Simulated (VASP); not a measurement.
A run of VASP 6.6.1:

File INCAR:

```
  PREC = Accurate
  ENCUT = 520
  EDIFF = 1E-7
  ISMEAR = -1
  SIGMA = 0.05
  LREAL = False
  LASPH = True
  NELM = 120
  ALGO = Normal
  ISIF = 2
  LWAVE = False
  LCHARG = True
  ISPIN = 2
  MAGMOM = 2.1 5.5 0 0
  LORBIT = 11
  LMAXMIX = 4
  GGA = PE
  LELF = True
  LVHAR = True
```

File KPOINTS:

```
regular mesh
0
Gamma
  10 10 5
```

POSCAR

```
MnCuO2
1.0
    2.7650000000     -1.4420000000      0.0000000000
    2.7650000000      1.4420000000      0.0000000000
   -1.4867050749      0.0000000000      5.7075486875
Cu Mn O
1 1 2
Direct
    0.5000000000      0.5000000000      0.5000000000
    0.0000000000      0.0000000000      0.0000000000
    0.5840000000      0.5840000000      0.8570000000
    0.4160000000      0.4160000000      0.1430000000
```

Potentials or basis: VASP PAW PBE potentials, release 64 (Cu, Mn_pv, O).

The run is started by

```sh
$ cat potpaw_PBE.64/Cu/POTCAR potpaw_PBE.64/Mn_pv/POTCAR potpaw_PBE.64/O/POTCAR > POTCAR
$ mpirun -np 1 vasp_std > vasp.out
```

Hardware: 1 thread of Intel(R) Xeon(R) 6975P-C (Granite Rapids), with other jobs on the host.

Estimate the wall time of this run.

Run time: 2.6 min on 1 thread of Intel(R) Xeon(R) 6975P-C (Granite Rapids) (shared host), peak memory 0.38 GiB. Counts: scf iterations 18, k points 141.
